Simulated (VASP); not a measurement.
# A slab model of a single sheet of MgCr2S4, part 2 of 3

Aim: model a single sheet of MgCr2S4 by a slab and find how far its highest filled level lies below the vacuum.

VASP 6.6.1; LDA, spin-polarised from a ferromagnetic start; plane waves and PAW (S, Cr, Mg).

Still holding for the runs below: The magnetic state follows from one typed start and may not be the lowest.

So far. Step 2 (Surface relaxation): The run ended after 13 ionic steps, 0.134 eV below its first step, once the forces on the free atoms met EDIFFG = -0.03.

## 3. Potential and states of the slab

A static run writes the electrostatic potential without exchange and correlation (LVHAR), which is flat in the vacuum and gives the level to count from. The dipole correction cancels the field that unlike faces would set up across the vacuum.

INCAR reads:

```
SYSTEM = MgCr2S4
PREC = Normal
ENCUT = 300
EDIFF = 1E-06
NELM = 120
ISMEAR = 0
SIGMA = 0.05
LREAL = .FALSE.
ALGO = Fast
GGA = CA
NBANDS = 44
ISPIN = 2
MAGMOM = 0 0 0 0 3 3 0
LMAXMIX = 4
LORBIT = 11
LWAVE = .TRUE.
LCHARG = .TRUE.
IDIPOL = 3
LDIPOL = .TRUE.
DIPOL = 0.5 0.5 0.5
LVHAR = .TRUE.
LVACPOTAV = .TRUE.
LELF = .TRUE.
NEDOS = 1500
```

POSCAR reads:

```
MgCr2S4
1.0
    3.5081081600      0.0000000000      0.0000000000
   -1.7540540800      3.0381107860      0.0000000000
    0.0000000000      0.0000000000     23.6581088513
S Cr Mg
4 2 1
Direct
    0.6666666670      0.3333333330      0.6741184454
    0.3333333330      0.6666666670      0.5648821919
    0.6666666670      0.3333333330      0.4351178081
    0.3333333330      0.6666666670      0.3258815546
    0.0000000000      0.0000000000      0.6264173434
    0.0000000000      0.0000000000      0.3735826566
    0.0000000000      0.0000000000      0.5000000000
```

KPOINTS reads:

```
Automatic mesh
0
Gamma
9 9 1
0 0 0
```

KPOINTS_OPT reads:

```
Line mode
14
Line-mode
Reciprocal
  0.00000000   0.00000000   0.00000000 GAMMA
  0.50000000   0.00000000   0.00000000 M

  0.50000000   0.00000000   0.00000000 M
  0.33333333   0.33333333   0.00000000 K

  0.33333333   0.33333333   0.00000000 K
  0.00000000   0.00000000   0.00000000 GAMMA
```

PAW data sets: S, Cr and Mg (LDA family, release 64).

Run with:

```bash
$ mpirun -np 4 vasp_std
```

The log of the run:

```text
[banner, memory and clock lines left out]
running    4 mpi-ranks, on    1 nodes
 distrk:  each k-point on    4 cores,    1 groups
 distr:  one band on    1 cores,    4 groups

 POSCAR found type information on POSCAR S CrMg
 POSCAR found :  3 types and       7 ions
 LDA part: xc-table for (Slater(with rela. corr.)+CA(PZ))
 , standard interpolation
 POSCAR, INCAR and KPOINTS ok, starting setup
 FFT: planning ... GRIDC
 FFT: planning ... GRID_SOFT
 FFT: planning ... GRID
 WAVECAR not read
 entering main loop
       N       E                     dE             d eps       ncg     rms          rms(c)
DAV:   1     0.231966121421E+03    0.23197E+03   -0.94397E+03  2120   0.471E+02
DAV:   2    -0.153310757014E+02   -0.24730E+03   -0.22286E+03  2248   0.146E+02
DAV:   3    -0.494865621138E+02   -0.34155E+02   -0.32953E+02  2792   0.643E+01
DAV:   4    -0.513278297321E+02   -0.18413E+01   -0.18310E+01  3008   0.198E+01
DAV:   5    -0.513940604294E+02   -0.66231E-01   -0.66154E-01  3032   0.311E+00    0.215E+01
RMM:   6    -0.519059952442E+02   -0.51193E+00   -0.24734E+01  2785   0.315E+01    0.275E+01
RMM:   7    -0.472320919039E+02    0.46739E+01   -0.42908E+00  2180   0.129E+01    0.108E+01
RMM:   8    -0.470577630835E+02    0.17433E+00   -0.82849E-01  2936   0.254E+00    0.414E+00
RMM:   9    -0.469930193371E+02    0.64744E-01   -0.27278E-01  3047   0.191E+00    0.144E+00
RMM:  10    -0.469953855577E+02   -0.23662E-02   -0.66855E-02  3019   0.805E-01    0.715E-01
RMM:  11    -0.469921992436E+02    0.31863E-02   -0.12207E-02  2898   0.513E-01    0.409E-01
RMM:  12    -0.469920381528E+02    0.16109E-03   -0.28557E-03  3271   0.228E-01    0.246E-01
RMM:  13    -0.469921723567E+02   -0.13420E-03   -0.52471E-04  3144   0.912E-02    0.155E-01
RMM:  14    -0.469925023733E+02   -0.33002E-03   -0.31744E-04  2995   0.627E-02    0.831E-02
RMM:  15    -0.469925778956E+02   -0.75522E-04   -0.60532E-05  3102   0.357E-02    0.558E-02
RMM:  16    -0.469927336474E+02   -0.15575E-03   -0.29555E-05  2987   0.164E-02    0.462E-02
RMM:  17    -0.469931722033E+02   -0.43856E-03   -0.47926E-05  2979   0.182E-02    0.220E-02
RMM:  18    -0.469932357377E+02   -0.63534E-04   -0.19193E-05  2925   0.120E-02    0.174E-02
RMM:  19    -0.469932677802E+02   -0.32043E-04   -0.44835E-06  2740   0.721E-03    0.618E-03
RMM:  20    -0.469932969459E+02   -0.29166E-04   -0.12275E-06  2363   0.501E-03    0.377E-03
RMM:  21    -0.469933183367E+02   -0.21391E-04   -0.66136E-07  2318   0.320E-03    0.158E-03
RMM:  22    -0.469933403446E+02   -0.22008E-04   -0.72301E-07  2357   0.251E-03    0.152E-03
RMM:  23    -0.469933602752E+02   -0.19931E-04   -0.96872E-07  2423   0.241E-03    0.753E-04
RMM:  24    -0.469933676274E+02   -0.73522E-05   -0.33626E-07  2248   0.192E-03    0.744E-04
RMM:  25    -0.469933709136E+02   -0.32863E-05   -0.15605E-07  2107   0.145E-03    0.619E-04
RMM:  26    -0.469933719248E+02   -0.10112E-05   -0.53081E-08  1921   0.105E-03    0.347E-04
RMM:  27    -0.469933723988E+02   -0.47395E-06   -0.23345E-08  1786   0.736E-04
|                                                                             |
|           W    W    AA    RRRRR   N    N  II  N    N   GGGG   !!!           |
|           W    W   A  A   R    R  NN   N  II  NN   N  G    G  !!!           |
|           W    W  A    A  R    R  N N  N  II  N N  N  G       !!!           |
|           W WW W  AAAAAA  RRRRR   N  N N  II  N  N N  G  GGG   !            |
|           WW  WW  A    A  R   R   N   NN  II  N   NN  G    G                |
|           W    W  A    A  R    R  N    N  II  N    N   GGGG   !!!           |
|                                                                             |
|     Did not find any points to average over, which means that no vacuum     |
|     field-free region was found. Please increase the size of  your cell     |
|     in the dimension of the dipole correction to obtain accurate            |
|     workfunction values.                                                    |
|                                                                             |

   1 F= -.46993372E+02 E0= -.46993372E+02  d E =-.564187E-11  mag=     6.0000
 Start KPOINTS_OPT (optional k-point list driver)
k-point batch [1-12\42]
       N       E                     dE             ncg
DAV:   1     0.704119612877E+03   -0.34662E+04     2112
DAV:   2    -0.215015919525E+04   -0.28543E+04     2324
DAV:   3    -0.253007286001E+04   -0.37991E+03     2704
DAV:   4    -0.254894205974E+04   -0.18869E+02     2768
DAV:   5    -0.254975283036E+04   -0.81077E+00     3040
DAV:   6    -0.254978781395E+04   -0.34984E-01     3056
DAV:   7    -0.254978820534E+04   -0.39139E-03     3104
DAV:   8    -0.254978821608E+04   -0.10741E-04     2888
DAV:   9    -0.254978821620E+04   -0.11533E-06     2072
[...]
k-point batch [37-42\42]
       N       E                     dE             ncg
DAV:   1     0.500627380950E+04   -0.26955E+03     1056
DAV:   2     0.357481671888E+04   -0.14315E+04     1204
DAV:   3     0.338093042217E+04   -0.19389E+03     1340
DAV:   4     0.337090821426E+04   -0.10022E+02     1368
DAV:   5     0.337047737501E+04   -0.43084E+00     1564
DAV:   6     0.337046280443E+04   -0.14571E-01     1488
DAV:   7     0.337046264650E+04   -0.15794E-03     1572
DAV:   8     0.337046264328E+04   -0.32226E-05     1376
DAV:   9     0.337046264321E+04   -0.67587E-07     1000
 writing wavefunctions
```

Run time: 78 s. Hardware: 4 MPI ranks of AMD EPYC 7R43, shared host; peak memory 0.58 GiB.

From OUTCAR (step 3):

```text
The static configuration has the point symmetry D_3d.

 Found     12 irreducible k-points:

   k-points           NKPTS =     12   k-points in BZ     NKDIM =     12   number of bands    NBANDS=     44

   NELECT =      38.0000    total number of electrons

 dipolmoment           0.000000      0.000000     -0.000000 electrons x Angstroem

 E-fermi :  -0.4755

 spin component 1
 k-point     1 :       0.0000    0.0000    0.0000
  band No.  band energies     occupation
    ...
     18      -1.8652      1.00000
     19      -1.6889      1.00000
     20      -1.6889      1.00000
     21      -0.9749      1.00000
     22      -0.9631      1.00000
     23       1.4943      0.00000
     24       1.4944      0.00000
     25       1.6189      0.00000
     26       1.6189      0.00000
     27       3.3872      0.00000
    ...

 k-point     2 :       0.1111   -0.0000    0.0000
  band No.  band energies     occupation
    ...
     18      -1.6170      1.00000
     19      -1.5590      1.00000
     20      -1.4267      1.00000
     21      -0.7746      1.00000
     22      -0.7287      1.00000
     23       0.9675      0.00000
     24       1.0536      0.00000
     25       1.3476      0.00000
     26       1.4911      0.00000
     27       3.9764      0.00000
    ...

 k-point     3 :       0.2222    0.0000    0.0000
  band No.  band energies     occupation
    ...
     18      -1.4811      1.00000
     19      -1.3848      1.00000
     20      -1.2530      1.00000
     21      -0.8308      1.00000
     22      -0.8015      1.00000
     23       0.3991      0.00000
     24       0.6465      0.00000
     25       1.1020      0.00000
     26       1.2817      0.00000
     27       3.9491      0.00000
    ...

 k-point     4 :       0.3333    0.0000    0.0000
  band No.  band energies     occupation
    ...
     18      -1.6385      1.00000
     19      -1.4304      1.00000
     20      -1.3468      1.00000
     21      -1.1778      1.00000
     22      -0.9551      1.00000
     23       0.2820      0.00000
     24       0.8819      0.00000
     25       0.9247      0.00000
     26       1.1824      0.00000
     27       3.3199      0.00000
    ...

  Total       -3.7499798     -3.7499798     -0.2622650     -0.0000000      0.0000000      0.0000000
  in kB      -23.8277426    -23.8277426     -1.6664577     -0.0000000      0.0000000      0.0000000
  external PRESSURE =     -16.4406477 kB  Pullay stress =       0.0000000 kB

 POSITION                                       TOTAL-FORCE (eV/Angst)
 -----------------------------------------------------------------------------------
      1.75405      1.01270     15.94837        -0.000000      0.000000     -0.004958
     -0.00000      2.02541     13.36404        -0.000000      0.000000     -0.004966
      1.75405      1.01270     10.29406         0.000000      0.000000      0.004966
     -0.00000      2.02541      7.70974         0.000000     -0.000000      0.004958
      0.00000      0.00000     14.81985        -0.000000      0.000000      0.006405
      0.00000      0.00000      8.83826        -0.000000     -0.000000     -0.006405
      0.00000      0.00000     11.82905        -0.000000      0.000000      0.000000
 -----------------------------------------------------------------------------------
    total drift:                                0.000000     -0.000000     -0.000000

  FREE ENERGIE OF THE ION-ELECTRON SYSTEM (eV)
  ---------------------------------------------------
  free  energy   TOTEN  =       -46.9933723988 eV

  energy  without entropy=      -46.9933723988  energy(sigma->0) =      -46.99337240

 vacuum level on the upper side and lower side of the slab         5.363         5.363

 total charge
# of ion       s       p       d       tot
------------------------------------------
    1        1.347   2.358   0.000   3.705
    2        1.318   2.465   0.000   3.784
    3        1.318   2.465   0.000   3.784
    4        1.347   2.358   0.000   3.705
    5        0.397   0.539   4.328   5.263
    6        0.397   0.539   4.328   5.263
    7        0.155   0.160   0.051   0.367
--------------------------------------------------
tot          6.281  10.884   8.706  25.872

 magnetization (x)
# of ion       s       p       d       tot
------------------------------------------
    1       -0.001  -0.064   0.000  -0.065
    2        0.003   0.013   0.000   0.017
    3        0.003   0.013   0.000   0.017
    4       -0.001  -0.064   0.000  -0.065
    5        0.039   0.031   2.771   2.841
    6        0.039   0.031   2.771   2.841
    7        0.001   0.002   0.002   0.004
--------------------------------------------------
tot          0.083  -0.038   5.544   5.590

[... 6 parts as in an earlier step ...]

[... 10 further parts left out ...]
```

With spin, VASP writes an ELF for each channel.

Numbers from this step:

| Item | Value |
| --- | --- |
| electronic cycles | 27 |
| Fermi energy | -0.4755 eV |
| moment of the cell, from the last line of the log | 6 μB |
| least gap on mesh and path | 0.6257 eV |
| least direct gap on mesh and path | 0.7894 eV |
| vacuum levels | 5.363, 5.363 eV |
| ionisation potentials of the upper and lower face | 6.055, 6.055 eV |
| electron affinities of the upper and lower face | 5.429, 5.429 eV |

Spin up. Electronic bands along the path, in eV, zero at the valence-band top; v1 is the highest filled band, c1 the lowest empty one:

```
          point     v4     v3     v2     v1    c1    c2    c3    c4
              Γ  -1.00  -1.00  -0.28  -0.27  2.19  2.19  2.31  2.31
0.46 of the way  -0.69  -0.56  -0.17  -0.12  1.07  1.35  1.78  1.96
              M  -0.84  -0.84  -0.60  -0.60  0.99  1.50  1.68  1.85
0.54 of the way  -0.84  -0.76  -0.40  -0.37  0.77  1.10  1.42  1.69
              K  -0.80  -0.80  -0.34  -0.34  0.76  0.76  1.59  1.59
0.46 of the way  -0.78  -0.47  -0.27  -0.17  1.13  1.17  1.29  1.68
              Γ  -1.00  -1.00  -0.28  -0.27  2.19  2.19  2.31  2.31
```

Of the projections kept (S, Cr, Mg), the largest for each band there; the rest of the weight can lie on other orbitals:

```
point       v4       v3       v2       v1       c1       c2       c3       c4
    Γ   S 0.64   S 0.64  Cr 0.74  Cr 0.71  Cr 0.56  Cr 0.56  Cr 0.57  Cr 0.57
    M  Cr 0.99  Cr 0.99  Cr 0.92  Cr 0.92  Cr 0.79  Cr 0.67  Cr 0.72  Cr 0.64
    K  Cr 0.94  Cr 0.94  Cr 0.88  Cr 0.88  Cr 0.81  Cr 0.81  Cr 0.74  Cr 0.74
    Γ   S 0.64   S 0.64  Cr 0.74  Cr 0.71  Cr 0.56  Cr 0.56  Cr 0.57  Cr 0.57
```

The density of states has structure finer than the step of the table below, so its rows give means over 1 eV, whole bins alone (the curve runs from -12.0 to 8.56 eV). Peaks (eV: height): total up -4.8: 6.96, -1.0: 8.50, -0.7: 9.19, 1.7: 6.88; total down -4.5: 6.12, -3.1: 6.31, 1.5: 7.39, 1.7: 7.07; S s up 1.0: 0.139, 1.7: 0.184, 4.7: 0.187, 7.2: 0.131; S s down 3.1: 0.137, 4.9: 0.153, 5.9: 0.128, 6.5: 0.156; S p up -4.8: 2.36, -3.8: 2.02, -2.7: 1.76, -2.3: 1.67.

Means over bins of 0.077 eV. Density of states against energy, zero at the valence-band top; means over each step; 7 of 16 lines; values in states/eV/cell:

```
energy (eV)  total up  total down   S s up  S s down  S p up  S p down  Cr s up
         -8         0           0        0         0       0         0        0
         -7     0.148     0.00261  0.00192    3.4e-5  0.0444    8.1e-4  0.00878
         -6      1.50        1.49   0.0290    0.0295   0.465     0.480   0.0785
         -5      2.42        1.59   0.0416    0.0265   0.821     0.586    0.118
         -4      3.37        2.23   0.0119    0.0268    1.12     0.857   0.0275
         -3      2.85        3.44   0.0230   0.00892    1.02      1.43   0.0422
         -2      1.68        2.81   0.0128    0.0268   0.546      1.26   0.0106
         -1      4.27       0.474   0.0206   0.00119   0.465     0.256   0.0458
          0      1.82      2.3e-4   0.0126         0   0.295    2.1e-5   0.0177
          1      2.14        3.46   0.0516    0.0221   0.331     0.179   0.0112
          2      1.88        3.42   0.0317    0.0258   0.458     0.181  0.00302
          3   0.00170        3.15        0    0.0622  1.1e-4     0.421   1.6e-4
          4      1.08       0.417   0.0328    0.0121   0.110    0.0340   0.0706
          5      1.45        1.60   0.0766    0.0677   0.153     0.174   0.0660
          6      2.14        1.77   0.0587    0.0565   0.151     0.161   0.0496
          7      2.75        2.47   0.0599    0.0565   0.188     0.159    0.130
          8      3.09        3.31   0.0564    0.0548   0.220     0.212    0.106
```

The planar average of the electrostatic potential oscillates, so the rows of the table below give means over windows of 1.66 Å about each position, cut where the curve ends. Its maxima inside the range that stand out by 2 % of the span (Å: eV): 9.5: -3.99, 11.1: -2.99, 12.5: -2.99, 14.2: -3.99. Its minima: 7.8: -12.0, 10.3: -12.1, 11.8: -5.08, 13.4: -12.1, 15.9: -12.0.

Zero at the Fermi level. Table of planar average of the electrostatic potential by height; means over each step:

```
height (Å)  planar average of the electrostatic potential (eV)
      0.83                                                5.84
      2.49                                                5.84
      4.15                                                5.84
      5.81                                                5.54
      7.47                                               -5.84
      9.13                                               -5.99
     10.79                                               -7.22
     12.45                                               -5.64
     14.11                                               -7.09
     15.77                                               -8.21
     17.43                                                4.72
     19.09                                                5.83
     20.75                                                5.84
     22.41                                                5.84
```

Density of states in the PAW spheres, an atom over height of the layer and energy from the Fermi level.

Ten even steps from '_' (0.00 states/eV) to '@' (2.37 states/eV), each cell a mean:
```
__::______::__
______________
__==______==__
__%%______%%__
..@@______@@..
__..______..__
......__......
--::..__..::--
----..__..----
----..__..----
----::__::----
::==::__::==::
..::::__::::..
..::::__::::..
..::::__::::..
____..__..____
____..__..____
__..::__::..__
____..__..____
______________
______________
______________
```
Columns: height of the layer (Å) from 7.7 to 15.9 (not evenly spaced); rows upwards: energy from the Fermi level (eV) from -7.9 to 0.5.

Spin down. Electronic bands along the path, in eV, zero at the valence-band top; v1 is the highest filled band, c1 the lowest empty one:

```
          point     v4     v3     v2     v1    c1    c2    c3    c4
              Γ  -1.18  -1.18  -1.01  -1.01  0.81  0.81  0.82  0.82
0.46 of the way  -1.98  -1.80  -1.80  -1.25  0.72  0.85  1.38  1.44
              M  -2.40  -2.35  -2.34  -2.33  0.63  0.74  1.60  1.60
0.54 of the way  -2.91  -2.88  -2.08  -2.05  0.96  1.05  1.42  1.48
              K  -3.32  -3.11  -1.99  -1.99  1.17  1.20  1.25  1.25
0.46 of the way  -2.46  -2.39  -1.70  -1.63  0.86  1.07  1.37  1.49
              Γ  -1.18  -1.18  -1.01  -1.01  0.81  0.81  0.82  0.82
```

Of the projections kept (S, Cr, Mg), the largest for each band there; the rest of the weight can lie on other orbitals:

```
point      v4      v3      v2      v1       c1       c2       c3       c4
    Γ  S 0.85  S 0.85  S 0.87  S 0.87  Cr 0.99  Cr 0.99  Cr 0.99  Cr 0.99
    M  S 0.65  S 0.63  S 0.72  S 0.73  Cr 0.84  Cr 0.86  Cr 0.99  Cr 1.00
    K  S 0.69  S 0.73  S 0.71  S 0.71  Cr 0.97  Cr 0.98  Cr 0.95  Cr 0.95
    Γ  S 0.85  S 0.85  S 0.87  S 0.87  Cr 0.99  Cr 0.99  Cr 0.99  Cr 0.99
```

Spin density in the ca plane at fractional y = 0.000, with atoms of Cr and Mg within 0.2 Å of it.

Ten even steps from '0' (0.0 e/Å³) to '9' (2.5 e/Å³), each cell a mean:
```
00000000000000258520000000000013773100000000
00000000000000012100000000000001221000000000
00000000000000000000000000000000000000000000
00000000000000000000000000000000000000000000
00000000000000000000000000000000000000000000
00000000000000000000000000000000000000000000
00000000000000001000000000000000110000000000
00000000000000135310000000000002442000000000
00000000000000279720000000000014994100000000
```
Columns run along c (16.0 Å, from fractional 0.13 to 0.81 of the cell), rows up along a (3.5 Å). Atoms in or near the plane, at fractional coordinates: Cr at (0.63, 0.00), Cr at (0.37, 0.00), Mg at (0.50, 0.00).

Electrostatic potential energy in the ca plane at fractional y = 0.000, with atoms of Cr and Mg within 0.2 Å of it. With pseudopotentials it is smooth inside the atoms' cores, unlike the true potential.

Values in eV, 5 rows by 16 columns, each cell a mean:
```
  5   5   5   5   5   5   5   0 -23 -14  -2 -19 -12  -2 -23 -14
  5   5   5   5   5   5   4   0  -4  -2  -1  -3  -2  -1  -4  -2
  5   5   5   5   5   5   4  -2   0   0  -3   0   0  -3   1  -2
  5   5   5   5   5   5   4   0  -8  -5  -1  -7  -4  -1  -8  -5
  5   5   5   5   5   5   5  -1 -26 -17  -3 -23 -14  -3 -26 -17
```
Columns run along c (16.0 Å, from fractional 0.01 to 0.69 of the cell; values clipped at the 3rd and 97th percentile), rows up along a (3.5 Å). Atoms in or near the plane, at fractional coordinates: Cr at (0.63, 0.00), Cr at (0.37, 0.00), Mg at (0.50, 0.00).

ELF of up spins in the ca plane at fractional y = 0.000, with atoms of Cr and Mg within 0.2 Å of it. It is the smooth field of the valence electrons, not physical close to the nuclei.

Ten even steps from '0' (0.00) to '9' (0.75), each cell a mean:
```
00000000000122200013221000022231000321000000
00000300001234321112454201345421112343210000
00000000023567642235787522578752234676531000
00000000146889863248998522699974236898863110
00000011247899863258998522699984236899864100
00000200124678752237998522689863235887642100
00000000001345432123566411466531123454310000
00000000000123210012332100133321001332100000
00000000000013300023221000012331000321000000
```
Columns run along c (16.0 Å, from fractional 0.13 to 0.81 of the cell), rows up along a (3.5 Å). Atoms in or near the plane, at fractional coordinates: Cr at (0.63, 0.00), Cr at (0.37, 0.00), Mg at (0.50, 0.00).

The map of layer states is cut here 0.5 eV above the Fermi level, so it leaves out the states above that.

The vacuum level lies 6.05 eV above the highest filled level at the upper face; both faces agree, as the slab has next to no dipole.

The program found no field-free point at its default tolerance, but its printed level agrees with the flat part of the planar average.

(Continued in part 3 of 3.)

[Lines on the potential files, build, host, timing and source positions are cut from VASP's logs without a mark.]

[Logs are printed without paths, hosts, clocks, repeated set-up lines and the standing remarks that a program may print on its own settings, such as how far it seeks lower states.]

[Hosts, paths, dates, database ids (printed as entryN), source tags and the programs' standing remarks are cut or masked in the printed files.]

[In band tables of VASP the shares of atoms and orbitals are scaled to a sum of 1 inside the atoms' spheres.]

[Runs that stopped without an error message from VASP are left out.]
